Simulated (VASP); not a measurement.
## CoSi2: free energy less that at the narrowest width against gaussian width σ, fitted and tested on a withheld row

The database entry behind the starting cell differs from later determinations by our own check (0.1 to 0.3 % short, probably kX units), so it need not match the best structure at ambient conditions.

System: CoSi2, 1 Co and 2 Si in the cell, space group Fm-3m. From the study “CoSi2: convergence with the smearing and plane-wave cutoff”.

Method: convergence of r2SCAN results with the smearing; plane waves and PAW (VASP 6.6.1). Forces vanish by symmetry in this cell, so the series can't test them.

One cell and one 7×7×7 mesh.

The table, with one value held back:

```csv
Gaussian width σ (eV),free energy less that at the narrowest width (meV/atom)
0.01,0.00
0.05,-0.48
0.1,-1.42
0.2,?
0.5,-19.86
```

Choose a law, fit it, and give the withheld free energy less that at the narrowest width (gaussian width σ = 0.2 eV).

**Law.** In a metal whose density of states N is smooth at the Fermi level, smearing lowers the free energy by N σ²/4; the slope and curvature of N add a term in σ⁴, so the fit is a parabola in s = σ². In symbols, F = c0 + c1 s + c2 s², with free energy less that at the narrowest width in meV/atom.

**Fit.** Least squares on 4 rows gives c0 = -0.046264, c1 = -141.893 and c2 = 250.554.

```csv
Gaussian width σ (eV),s,computed,fit,computed − fit
0.01,1.000e-4,0.00,-0.060,0.060
0.05,0.0025,-0.48,-0.399,-0.081
0.1,0.01,-1.42,-1.440,0.020
0.5,0.25,-19.86,-19.860,0.000
```

The linear term gives N = 0.57 states per eV and atom, an average over the width; on a finite mesh the narrowest widths see single levels, not a smooth N.

**Prediction.** At gaussian width σ = 0.2 eV, s = 0.04, so the law predicts -5.321 meV/atom. The computed value is -3.73 meV/atom, 1.591 above the prediction. The row lies between fitted rows, so this is an interpolation.

So the prediction fails: the law follows the fitted rows but not this one.

Wall times in the study that this comes from, which may hold more runs than are used here (VASP, SCF, r2SCAN, spin-polarised, CoSi2, 3 atoms, k-mesh 7×7×7, cutoff 400 eV): 11 runs, 47 to 79 s each, on 4 MPI ranks of AMD EPYC 7R43 (Zen 3), shared host.

[Lines on the potential files, build, host, timing and source positions are cut from VASP's logs without a mark.]

[Logs are printed without paths, hosts, clocks, repeated set-up lines and the standing remarks that a program may print on its own settings, such as how far it seeks lower states.]

[Hosts, paths, dates, database ids (printed as entryN), source tags and the programs' standing remarks are cut or masked in the printed files.]

[A measured line is paired with the nearest computed mode of its activity, which favours agreement.]

[In band tables of VASP the shares of atoms and orbitals are scaled to a sum of 1 inside the atoms' spheres.]
